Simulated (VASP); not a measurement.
# MnI2 (P-3m1) in VASP: single point with r2SCAN

Aim: the single point of MnI2 with r2SCAN.

Everything below comes from runs of VASP 6.6.1. Logs are shortened: lines on timing, memory, paths and dates and some standing lists are left out, and cuts for length are marked.

## Step 1: The cell of the first run

The structure is trigonal, space group P-3m1 (No. 164). The conventional cell has a = 4.151 Å, b = 4.151 Å, c = 6.805 Å, α = 90.00°, β = 90.00°, γ = 120.00°. Within 3.9 Å of Mn (site symmetry -3m) lie 6 I at 2.94 Å. I (site symmetry 3m) has 3 Mn at 2.94 Å within 3.9 Å.

## Step 2: Single point, r2SCAN

Input file POSCAR:

```
MnI2
1.0
    4.1506960000      0.0000000000      0.0000000000
   -2.0753480000      3.5946130000      0.0000000000
    0.0000000000      0.0000000000      6.8047470000
Mn I
1 2
Direct
    0.0000000000      0.0000000000      0.0000000000
    0.3333300000      0.6666700000      0.2500000000
    0.6666700000      0.3333300000      0.7500000000
```

Input file INCAR.step1:

```
ALGO = Normal ; EDIFF = 1E-4
ENCUT = 520 ; GGA = PE
ISMEAR = -1 ; LASPH = True
LCHARG = False ; LREAL = False
LWAVE = True ; NBANDS = 20
NELM = 100 ; PREC = Accurate
SIGMA = 0.1
```

Input file INCAR.step2:

```
ALGO = Normal ; EDIFF = 1E-6
ENCUT = 520 ; ISIF = 2
ISMEAR = -1 ; ISTART = 1
LASPH = True ; LCHARG = False
LMIXTAU = True ; LREAL = False
LWAVE = False ; METAGGA = R2SCAN
NBANDS = 20 ; NELM = 100
PREC = Accurate ; SIGMA = 0.1
```

Input file KPOINTS:

```
k-points
0
Gamma
  9 9 5
```

Potentials or basis: VASP PAW PBE potentials, release 64 (Mn_pv, I).

Launch:

```bash
$ cat potpaw_PBE.64/Mn_pv/POTCAR potpaw_PBE.64/I/POTCAR > POTCAR
$ cp INCAR.step1 INCAR
$ mpirun -np 1 vasp_std > vasp.out
$ cp INCAR.step2 INCAR
$ mpirun -np 1 vasp_std > vasp.out
```

OUTCAR:

```text
EDIFF = 1E-6
   ENCUT = 520
   ISIF = 2
   ISMEAR = -1
   ISTART = 1
   LASPH = True
   LREAL = False
   METAGGA = R2SCAN
   NELM = 100
   PREC = Accurate

 ion  position               nearest neighbor table
   1  0.000  0.000  0.000-   2 2.94   3 2.94   3 2.94   2 2.94   3 2.94   2 2.94
   2  0.333  0.667  0.250-   1 2.94   1 2.94   1 2.94
   3  0.667  0.333  0.750-   1 2.94   1 2.94   1 2.94

  LATTYP: Found a hexagonal cell.
 ALAT       =     4.1506960000
 C/A-ratio  =     1.6394231233

  Lattice vectors:

 A1 = (   4.1506960000,   0.0000000000,   0.0000000000)
 A2 = (  -2.0753480000,   3.5946130000,   0.0000000000)
 A3 = (   0.0000000000,   0.0000000000,   6.8047470000)

Analysis of symmetry for initial positions (statically):
=====================================================================
 Subroutine PRICEL returns:
 Original cell was already a primitive cell.

 Routine SETGRP: Setting up the symmetry group for a
 hexagonal supercell.

 Subroutine GETGRP returns: Found  4 space group operations
 (whereof  4 operations were pure point group operations)
 out of a pool of 24 trial point group operations.

The static configuration has the point symmetry C_2h.

Analysis of symmetry for dynamics (positions and initial velocities):
=====================================================================
 Subroutine PRICEL returns:
 Original cell was already a primitive cell.

 Routine SETGRP: Setting up the symmetry group for a
 hexagonal supercell.

 Subroutine GETGRP returns: Found  4 space group operations
 (whereof  4 operations were pure point group operations)
 out of a pool of 24 trial point group operations.

The dynamic configuration has the point symmetry C_2h.

 Subroutine INISYM returns: Found  4 space group operations
 (whereof  4 operations are pure point group operations),
 and found     1 'primitive' translations

----------------------------------------------------------------------------------------

                                     Primitive cell

  volume of cell :     101.5278

  direct lattice vectors                    reciprocal lattice vectors
[... 81 lines left out ...]
   ISTART =      1    job   : 0-new  1-cont  2-samecut
   ICHARG =      0    charge: 1-file 2-atom 10-const
   ISPIN  =      1    spin polarized calculation?
   LNONCOLLINEAR =      F non collinear calculations
   LSORBIT =      F    spin-orbit coupling
   LASPH  =      T    aspherical Exc in radial PAW
   ENCUT  =  520.0 eV  38.22 Ry    6.18 a.u.   7.72  7.72 12.65*2*pi/ulx,y,z
   NELM   =    100;   NELMIN=  2; NELMDL=  0     # of ELM steps
   EDIFF  = 0.1E-05   stopping-criterion for ELM
   LREAL  =      F    real-space projection
   EDIFFG = 0.1E-04   stopping-criterion for IOM
   NSW    =      0    number of steps for IOM
   IBRION =     -1    ionic relax: 0-MD 1-quasi-New 2-CG
   NFREE  =      0    steps in history (QN), initial steepest desc. (CG)
   ISIF   =      2    stress and relaxation
   ISYM   =      2    0-nonsym 1-usesym 2-fastsym
   POTIM  = 0.5000    time-step for ionic-motion
   TEBEG  =    0.0;   TEEND  =   0.0 temperature during run
   PSTRESS=    0.0 pullay stress
   NELECT =      27.0000    total number of electrons
   NUPDOWN=      -1.0000    fix difference up-down
   EMIN   =  10.00;   EMAX   =-10.00  energy-range for DOS
   EFERMI =   0.00;   METHOD = LEGACY
   ISMEAR =    -1;   SIGMA  =   0.10  broadening in eV -4-tet -1-fermi 0-gaus
   EFERMI_NEDOS =   21; number of points for ismear=-14 and -15
   IALGO  =     38    algorithm
   IMIX   =      4    mixing-type and parameters
     AMIX     =   0.40;   BMIX     =  1.00
     AMIX_MAG =   1.60;   BMIX_MAG =  1.00
  volume/ion in A,a.u.               =      33.84       228.38
  Fermi-wavevector in a.u.,A,eV,Ry     =   1.052772  1.989451 15.079735  1.108329
  Thomas-Fermi vector in A             =   2.187868
   LORBIT       =      0    0 simple, 1 ext, 2 COOP (PROOUT), +10 PAW based schemes
   METAGGA = R2SCAN    functional components
   LHFCALC =     F    Hartree Fock is set to
   AEXX    =    0.0000 exact exchange contribution
   IVDW    =     0    specifies the selected vdW correction
   LEPSILON=     F    determine dielectric tensor
   LRPA    =     F    only Hartree local field effects (RPA)
 non-spin polarized calculation
  energy-cutoff  :      520.00
  volume of cell :      101.53
 maximum number of plane-waves:      2772
   NGX = 15   NGY = 15   NGZ = 25

 number of electron      27.0000015 magnetization

 Free energy of the ion-electron system (eV)
  ---------------------------------------------------
  ext. energy  EPLUGINS =         0.00000000
  ---------------------------------------------------
  free energy    TOTEN  =       -62.68455130 eV

  energy without entropy =      -62.45217593  energy(sigma->0) =      -62.56836362

 E-fermi :   3.6279     XC(G=0):  -9.0729

 val. band max:        3.6151633286   @ k =  -0.2222  -0.1111   0.4000
 cond. band min:       3.6345137766   @ k =   0.2222  -0.2222   0.4000
 fundamental gap:      0.0193504481
 Fermi energy:         3.6279328221

 k-point     1 :       0.0000    0.0000    0.0000
  band No.  band energies     occupation
      1     -45.5082      2.00000
      2     -45.4802      2.00000
      3     -45.4801      2.00000
      4     -10.1061      2.00000
      5      -9.3916      2.00000
      6      -1.2193      2.00000
[... 541 lines left out ...]
     19      10.3605      0.00000
     20      10.7200      0.00000

 [... further k-points ...]

------------------------ aborting loop because EDIFF is reached ----------------------------------------

  FORCE on cell =-STRESS in cart. coord.  units (eV):
  Direction    XX          YY          ZZ          XY          YZ          ZX
  --------------------------------------------------------------------------------------
  -------------------------------------------------------------------------------------
  Total       -4.4294134     -4.4291255     -4.7068561      0.0002596     -0.0000255      0.0000436
  in kB      -69.8991265    -69.8945827    -74.2773591      0.0040974     -0.0004024      0.0006881
  external PRESSURE =     -71.3570228 kB  Pullay stress =       0.0000000 kB

 VOLUME and BASIS-vectors are now :
 -----------------------------------------------------------------------------
  energy-cutoff  :      520.00
  volume of cell :      101.53
      direct lattice vectors                 reciprocal lattice vectors
     4.150696000  0.000000000  0.000000000     0.240923450  0.139097032  0.000000000
    -2.075348000  3.594613000  0.000000000     0.000000000  0.278194064  0.000000000
     0.000000000  0.000000000  6.804747000     0.000000000  0.000000000  0.146956235

 POSITION                                       TOTAL-FORCE (eV/Angst)
 -----------------------------------------------------------------------------------
      0.00000      0.00000      0.00000        -0.000000      0.000000      0.000000
     -0.00002      2.39642      1.70119         0.000031     -0.000018     -1.533012
      2.07537      1.19819      5.10356        -0.000031      0.000018      1.533012
 -----------------------------------------------------------------------------------
    total drift:                               -0.000000      0.000000      0.000000

  FREE ENERGIE OF THE ION-ELECTRON SYSTEM (eV)
  ---------------------------------------------------
  free  energy   TOTEN  =       -62.6845513029 eV

  energy  without entropy=      -62.4521759281  energy(sigma->0) =      -62.56836362
```

OSZICAR.step1:

```text
N       E                     dE             d eps       ncg     rms          rms(c)
DAV:   1     0.162745187209E+03    0.16275E+03   -0.13342E+04  5504   0.117E+03
DAV:   2     0.113656926315E+01   -0.16161E+03   -0.15567E+03  4876   0.264E+02
DAV:   3    -0.112872897933E+02   -0.12424E+02   -0.12254E+02  5312   0.724E+01
DAV:   4    -0.116171860493E+02   -0.32990E+00   -0.32943E+00  5648   0.121E+01
DAV:   5    -0.116241602441E+02   -0.69742E-02   -0.69731E-02  5468   0.182E+00    0.944E+00
DAV:   6    -0.131711858663E+02   -0.15470E+01   -0.33423E+01  5068   0.337E+01    0.196E+01
DAV:   7    -0.108555621314E+02    0.23156E+01   -0.33064E+01  5168   0.378E+01    0.447E+00
DAV:   8    -0.108171719284E+02    0.38390E-01   -0.89134E-01  5168   0.600E+00    0.148E+00
DAV:   9    -0.108134181406E+02    0.37538E-02   -0.89591E-02  5340   0.141E+00    0.705E-01
DAV:  10    -0.108133981742E+02    0.19966E-04   -0.71078E-03  5056   0.481E-01    0.397E-01
DAV:  11    -0.108135245136E+02   -0.12634E-03   -0.20707E-03  4912   0.317E-01    0.983E-02
DAV:  12    -0.108135225170E+02    0.19966E-05   -0.42670E-04  4204   0.134E-01
   1 F= -.10813523E+02 E0= -.10690120E+02  d E =-.246805E+00
```

Wall time 17 min (1 thread of Intel Xeon 8259CL, shared host); peak memory 0.4 GiB.

What came out:

| Property | Result |
| --- | --- |
| Free energy | -62.6846 eV |
| Pressure | -7.1 GPa |
| Largest force | 1.533 eV/Å |
| Band gap on the k mesh | zero (an odd number of electrons rules out a gap without spin polarisation) |

Forces in eV/Å, atoms in the order of the input:
```
Mn   0.000  0.000  0.000
I    0.000  0.000 -1.533
I    0.000  0.000  1.533
```

Caveat: the cell stands under tension; the PAW data sets were made with another functional, which shifts forces and pressure a little; spin-orbit coupling is left out, which moves the levels of the heavy elements; an odd number of electrons without spin polarisation forces a metal; a magnetic or distorted state may lie lower; the run has no spin polarisation; semilocal functionals often make such compounds metallic where correlation or magnetic order opens a gap, which also shifts bond lengths.
